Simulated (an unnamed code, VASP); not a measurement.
# Cross-check of ZnInGaO4 between VASP and the unnamed code, part 2 of 2

Wanted: the spread between two codes on one cell, functional and k mesh. The cell is taken from a series of runs on this material, whose earlier steps may have relaxed, scaled, displaced or heated it; both programs get it as it stands.

VASP 6.6.1 and the unnamed code.

So far. Step 2 (VASP: single point, PBE, pair 1): The run ends at a pressure of 24.73 GPa, with forces up to 0.031 eV/Å.

### Step 5. VASP: single point, PBE, pair 2

Level of this step: PBE; plane waves and PAW (Zn, In_d, Ga_d, O) (VASP).

A single point takes one fixed geometry, so differences don't come from the geometry; what else differs is listed under the comparison. The cell compared in this pair holds 78.54 Å³, against 75.40 Å³ for the pair before.

INCAR reads:

```
SYSTEM = ZnInGaO4
PREC = Accurate
ENCUT = 600
EDIFF = 1E-06
NELM = 120
ISMEAR = -1
SIGMA = 0.02
LREAL = .FALSE.
ALGO = Normal
GGA = PE
NBANDS = 38
LORBIT = 11
LWAVE = .FALSE.
LCHARG = .FALSE.
ISIF = 2
LASPH = .TRUE.
GGA_COMPAT = .FALSE.
EFERMI = MIDGAP
KPAR = 2
```

POSCAR reads:

```
ZnInGaO4
1.0
    1.6131137932      0.9313316827      8.7134054620
   -1.6131137932      0.9313316827      8.7134054620
    0.0000000000     -1.8626633654      8.7134054620
Zn In Ga O
1 1 1 4
Direct
    0.2199916822      0.2199916822      0.2199916822
    0.0031379977      0.0031379977      0.0031379977
    0.7872215451      0.7872215451      0.7872215451
    0.2943472572      0.2943472572      0.2943472572
    0.7119068961      0.7119068961      0.7119068961
    0.1204615994      0.1204615994      0.1204615994
    0.8629340225      0.8629340225      0.8629340225
```

KPOINTS reads:

```
Automatic mesh
0
Gamma
8 8 8
0 0 0
```

PAW data sets: Zn, In_d, Ga_d and O (PBE family, release 64).

The run is started by

```sh
$ mpirun -np 2 vasp_std
```

Numbers of over 12 decimals in the logs are rounded to 6 here.

What it wrote:

```text
[... set-up lines as in an earlier step ...]
 entering main loop
       N       E                     dE             d eps       ncg     rms          rms(c)
DAV:   1     0.798706158024E+03    0.79871E+03   -0.32451E+04  5162   0.287E+03
DAV:   2     0.100159855126E+03   -0.69855E+03   -0.66320E+03  5168   0.696E+02
DAV:   3    -0.343423449064E+02   -0.13450E+03   -0.13048E+03  5392   0.250E+02
DAV:   4    -0.437705160876E+02   -0.94282E+01   -0.93329E+01  6358   0.685E+01
[...]
DAV:  14    -0.374746492576E+02    0.18185E-05   -0.39495E-05  6828   0.651E-02    0.761E-03
DAV:  15    -0.374746497901E+02   -0.53247E-06   -0.13155E-05  6398   0.281E-02    0.498E-03
DAV:  16    -0.374746501780E+02   -0.38797E-06   -0.12047E-06  4118   0.134E-02
   1 F= -.37474650E+02 E0= -.37474650E+02  d E =-.173635E-15
```

Hardware: 2 MPI ranks of AMD EPYC 7R43 (Zen 3), shared host.

From OUTCAR (step 5):

```text
  Total        8.5129431      8.5129431      5.2043582      0.0000000     -0.0000000      0.0000000
  in kB      173.6527863    173.6527863    106.1620284      0.0000000     -0.0000000      0.0000000
  external PRESSURE =     151.1558670 kB  Pullay stress =       0.0000000 kB

 POSITION                                       TOTAL-FORCE (eV/Angst)
 -----------------------------------------------------------------------------------
      0.00000      0.00000      5.75063         0.000000      0.000000      0.004631
      0.00000      0.00000      0.08203         0.000000      0.000000     -0.000087
      0.00000      0.00000     20.57814         0.000000      0.000000     -0.005214
      0.00000      0.00000      7.69430         0.000000      0.000000      0.013015
      0.00000      0.00000     18.60940         0.000000     -0.000000      0.009543
      0.00000      0.00000      3.14889         0.000000      0.000000     -0.004092
      0.00000      0.00000     22.55728         0.000000     -0.000000     -0.017797
 -----------------------------------------------------------------------------------
    total drift:                               -0.000000      0.000000      0.001037

  FREE ENERGIE OF THE ION-ELECTRON SYSTEM (eV)
  ---------------------------------------------------
  free  energy   TOTEN  =       -37.4746501780 eV

  energy  without entropy=      -37.4746501780  energy(sigma->0) =      -37.47465018

[... 1 part as in an earlier step ...]

[... 2 further parts left out ...]
[key lines of the parts left out:]
E-fermi :   5.2476
```

The run ends at a pressure of 15.12 GPa, with forces up to 0.018 eV/Å.

### Step 6. The unnamed code: single point, PBE, pair 2

The same cell, functional, mesh and smearing now go to the unnamed code, which takes its cutoff from its data sets.

The cell is taken from a series of runs on this material, whose earlier steps may have relaxed, scaled, displaced or heated it; both programs get it as it stands.

input.yaml reads:

```yaml
crystal:
  lattice:
    - [1.6131137932, 0.9313316827, 8.713405462]
    - [-1.6131137932, 0.9313316827, 8.713405462]
    - [0.0, -1.8626633654, 8.713405462]
  atoms:
    - { symbol: Zn, position: [0.2199916822, 0.2199916822, 0.2199916822] }
    - { symbol: In, position: [0.0031379977, 0.0031379977, 0.0031379977] }
    - { symbol: Ga, position: [0.7872215451, 0.7872215451, 0.7872215451] }
    - { symbol: O, position: [0.2943472572, 0.2943472572, 0.2943472572] }
    - { symbol: O, position: [0.7119068961, 0.7119068961, 0.7119068961] }
    - { symbol: O, position: [0.1204615994, 0.1204615994, 0.1204615994] }
    - { symbol: O, position: [0.8629340225, 0.8629340225, 0.8629340225] }
kpoints:
  mp_grid: { grid: [8, 8, 8] }
  band_path:
    path:
      - [0.0, 0.0, 0.0]
      - [0.5, 0.5, 0.5]
      - [0.82506916, 0.17493084, 0.5]
      - [0.5, -0.17493084, 0.17493084]
      - [0.5, 0.0, 0.0]
      - [0.33746542, -0.33746542, 0.0]
      - [0.66253458, 0.0, 0.33746542]
      - [0.5, 0.0, 0.5]
    npoints: 1
hamiltonian:
  xc: pbe
  pseudopotentials: { kind: paw, paw: { folder: soft_1 } }
scf:
  occupations: { method: fermi_dirac, width: 0.02 }
  n_extra_bands: 6
output:
  eigenvalues: true
  forces: true
  stress: true
  write_density: true
  write_potential: true
  elf: true
  volumetric_format: npy
```

The run is started by

```sh
$ dft run input.yaml --threads 2 --pin off --max-ram 92160MiB --backend cuda --events-out ev --progress --plain --runs-dir out --devices 1 --max-vram 13GiB
```

What it wrote:

```text
[...]
GPUs: using 1 of 1 available (devices: 1).
[...]
GPU FFT provider: cuFFT
GPU libraries: cuBLAS 13.8.2, cuFFT 12.4.0, cuSOLVER 12.3.4
Crystal: 7 atoms, lattice volume = 78.543 Å³
Basis set: ecut = 420 eV, 1541 PW (Γ), FFT grids on a1−a2, a2, −a2+a3, exchange–correlation on 48×120×48 points (8 copies of the dense FFT grid, shifted against one another)
[...]
k-point 0: bands = [... 27 lower, 8.3331, 8.5296, 9.1884, 9.1884, 10.5301, 13.6491, 14.2266, 15.1317, ... 2 higher]
  k-point 1: bands = [... 27 lower, 8.3168, 8.3921, 8.8306, 9.0572, 11.5250, 13.9209, 14.5855, 15.7675, ... 2 higher]
  k-point 2: bands = [... 27 lower, 8.2295, 8.2589, 8.4551, 8.7643, 13.1601, 14.4668, 15.2087, 16.9901, ... 2 higher]
  k-point 64: bands = [... 27 lower, 8.3155, 8.3155, 9.1851, 9.1851, 11.8799, 12.1535, 14.5819, 15.3690, ... 2 higher]
[key lines of the parts left out:]
SCF converged after 10 iterations
Free energy (F): -14970.865862 eV
Fermi energy:    9.886159 eV
P = ⅓ Tr σ = 14.5498 GPa (145.498 kbar)
```

The job ended after 13 s (1 × NVIDIA H100 80GB HBM3 (shared by up to 6 runs) with 2 threads of AMD EPYC 7R13 (Zen 3), shared host; peak memory 0.99 GiB).

### Step 7. Differences

Both answers:

```
              quantity  unnamed  VASP  difference
        pressure (GPa)   14.55  15.12       -0.57
gap on the k mesh (eV)   1.342  1.325      +0.017
```

The largest component of a force difference here is 18 meV/Å. A gap on the mesh is an upper bound, since the band edges may lie between its points.

### Step 8. The unnamed code: single point, PBE, pair 3

A single point takes one fixed geometry, so differences don't come from the geometry; what else differs is listed under the comparison. The cell compared in this pair holds 83.52 Å³, against 78.54 Å³ for the pair before.

The cell is taken from a series of runs on this material, whose earlier steps may have relaxed, scaled, displaced or heated it; both programs get it as it stands.

input.yaml, the sections that differ from step 6:

```yaml
crystal:
  lattice:
    - [1.6803268679, 0.9701371695, 8.5391373528]
    - [-1.6803268679, 0.9701371695, 8.5391373528]
    - [0.0, -1.940274339, 8.5391373528]
  atoms:
    - { symbol: Zn, position: [0.2181923905, 0.2181923905, 0.2181923905] }
    - { symbol: In, position: [0.0028484767, 0.0028484767, 0.0028484767] }
    - { symbol: Ga, position: [0.7871480685, 0.7871480685, 0.7871480685] }
    - { symbol: O, position: [0.2953846607, 0.2953846607, 0.2953846607] }
    - { symbol: O, position: [0.710986011, 0.710986011, 0.710986011] }
    - { symbol: O, position: [0.1213076704, 0.1213076704, 0.1213076704] }
    - { symbol: O, position: [0.8641337223, 0.8641337223, 0.8641337223] }
output:
  eigenvalues: true
  forces: true
  stress: true
# kpoints, hamiltonian, scf: as in step 6
```

What it wrote:

```text
[...]
GPUs: using 1 of 1 available (devices: 1).
[...]
GPU FFT provider: cuFFT
GPU libraries: cuBLAS 13.8.2, cuFFT 12.4.0, cuSOLVER 12.3.4
Crystal: 7 atoms, lattice volume = 83.520 Å³
Basis set: ecut = 420 eV, 1643 PW (Γ), FFT grids on a1−a3, a2−a3, a3, exchange–correlation on 48×48×120 points (8 copies of the dense FFT grid, shifted against one another)
[...]
k-point 0: bands = [... 27 lower, 7.3151, 7.5782, 8.0891, 8.0891, 9.3001, 12.4804, 13.1231, 13.9154, ... 2 higher]
  k-point 1: bands = [... 27 lower, 7.3416, 7.4601, 7.8102, 7.9673, 10.2884, 12.7022, 13.4440, 14.4468, ... 2 higher]
  k-point 2: bands = [... 27 lower, 7.3016, 7.3169, 7.6948, 7.7132, 11.8743, 13.1708, 14.0391, 15.4895, ... 2 higher]
  k-point 64: bands = [... 27 lower, 7.2836, 7.2836, 8.0864, 8.0864, 10.6987, 11.0654, 13.3591, 14.2217, ... 2 higher]
[key lines of the parts left out:]
SCF converged after 10 iterations
Free energy (F): -14971.156625 eV
Fermi energy:    8.721731 eV
P = ⅓ Tr σ = 2.6207 GPa (26.207 kbar)
```

Run time: 11 s. Hardware: 1 × NVIDIA H100 80GB HBM3 (shared by up to 6 runs) with 2 threads of AMD EPYC 7R13 (Zen 3), shared host; peak memory 0.96 GiB.

### Step 9. VASP: single point, PBE, pair 3

The same cell, functional, mesh and smearing now go to VASP, with its own data sets.

INCAR is that of step 5.

POSCAR reads:

```
ZnInGaO4
1.0
    1.6803268679      0.9701371695      8.5391373528
   -1.6803268679      0.9701371695      8.5391373528
    0.0000000000     -1.9402743390      8.5391373528
Zn In Ga O
1 1 1 4
Direct
    0.2181923905      0.2181923905      0.2181923905
    0.0028484767      0.0028484767      0.0028484767
    0.7871480685      0.7871480685      0.7871480685
    0.2953846607      0.2953846607      0.2953846607
    0.7109860110      0.7109860110      0.7109860110
    0.1213076704      0.1213076704      0.1213076704
    0.8641337223      0.8641337223      0.8641337223
```

KPOINTS is that of step 5.

The run is started by

```sh
$ mpirun -np 2 vasp_std
```

What it wrote:

```text
[... set-up lines as in an earlier step ...]
 entering main loop
       N       E                     dE             d eps       ncg     rms          rms(c)
DAV:   1     0.790048572487E+03    0.79005E+03   -0.32284E+04  5156   0.280E+03
DAV:   2     0.997785893715E+02   -0.69027E+03   -0.65723E+03  5196   0.684E+02
DAV:   3    -0.343876620441E+02   -0.13417E+03   -0.12985E+03  5496   0.247E+02
DAV:   4    -0.440428496510E+02   -0.96552E+01   -0.95515E+01  6438   0.685E+01
[...]
DAV:  14    -0.377929256153E+02    0.52048E-05   -0.47332E-05  6966   0.685E-02    0.986E-03
DAV:  15    -0.377929260919E+02   -0.47661E-06   -0.17073E-05  5980   0.260E-02    0.530E-03
DAV:  16    -0.377929267520E+02   -0.66017E-06   -0.16884E-06  4368   0.153E-02
   1 F= -.37792927E+02 E0= -.37792927E+02  d E =-.418989E-14
```

Hardware: 2 MPI ranks of AMD EPYC 7R43 (Zen 3), shared host.

OUTCAR, selected parts (step 9):

```text
  Total        1.1581864      1.1581864      2.5057229      0.0000000      0.0000000     -0.0000000
  in kB       22.2175863     22.2175863     48.0674908      0.0000000      0.0000000     -0.0000000
  external PRESSURE =      30.8342211 kB  Pullay stress =       0.0000000 kB

 POSITION                                       TOTAL-FORCE (eV/Angst)
 -----------------------------------------------------------------------------------
      0.00000      0.00000      5.58952         0.000000     -0.000000      0.003564
      0.00000      0.00000      0.07297         0.000000     -0.000000      0.003320
      0.00000      0.00000     20.16470         0.000000     -0.000000     -0.016689
      0.00000      0.00000      7.56699         0.000000     -0.000000      0.009625
      0.00000      0.00000     18.21362         0.000000      0.000000      0.000883
      0.00000      0.00000      3.10759         0.000000     -0.000000     -0.005623
      0.00000      0.00000     22.13687         0.000000      0.000000      0.004920
 -----------------------------------------------------------------------------------
    total drift:                                0.000000      0.000000     -0.001001

  FREE ENERGIE OF THE ION-ELECTRON SYSTEM (eV)
  ---------------------------------------------------
  free  energy   TOTEN  =       -37.7929267520 eV

  energy  without entropy=      -37.7929267520  energy(sigma->0) =      -37.79292675

[... 1 part as in an earlier step ...]

[... 2 further parts left out ...]
[key lines of the parts left out:]
E-fermi :   4.3517
```

The run ends at a pressure of 3.08 GPa, with forces up to 0.017 eV/Å.

### Step 10. Differences

Compared:

```
              quantity  unnamed  VASP  difference
        pressure (GPa)    2.62   3.08       -0.46
gap on the k mesh (eV)   1.211  1.194      +0.017
```

The largest component of a force difference here is 17 meV/Å. A gap on the mesh is an upper bound, since the band edges may lie between its points.

### Step 11. What came out

| Item | Value |
| --- | --- |
| difference in gap on the k mesh (single point, PBE, pair 1) | 0.014 eV |
| r.m.s. force difference (single point, PBE, pair 1) | 7.8 meV/Å |
| difference in pressure (single point, PBE, pair 1) | -0.72 GPa |
| difference in gap on the k mesh (single point, PBE, pair 2) | 0.017 eV |
| difference in pressure (single point, PBE, pair 2) | -0.57 GPa |
| difference in gap on the k mesh (single point, PBE, pair 3) | 0.017 eV |

What this shows: The difference in pressure is -0.72 GPa (single point, PBE, pair 1), within the 1 GPa picked in this series as the mark of a large difference. VASP runs on this material, other cells and data sets included, that failed, so that no pair exists: relaxation of the atoms, PBE (timeout). 2 further pairs of this series are not shown here. How closely two codes agree says nothing of how well the functional describes the real material.

[Lines on the potential files, build, host, timing and source positions are cut from VASP's logs without a mark.]

[Logs are printed without paths, hosts, clocks, repeated set-up lines and the standing remarks that a program may print on its own settings, such as how far it seeks lower states.]

[Hosts, paths, dates, database ids (printed as entryN), source tags and the programs' standing remarks are cut or masked in the printed files.]

[VASP runs that did not converge can be left out without a line of their own.]
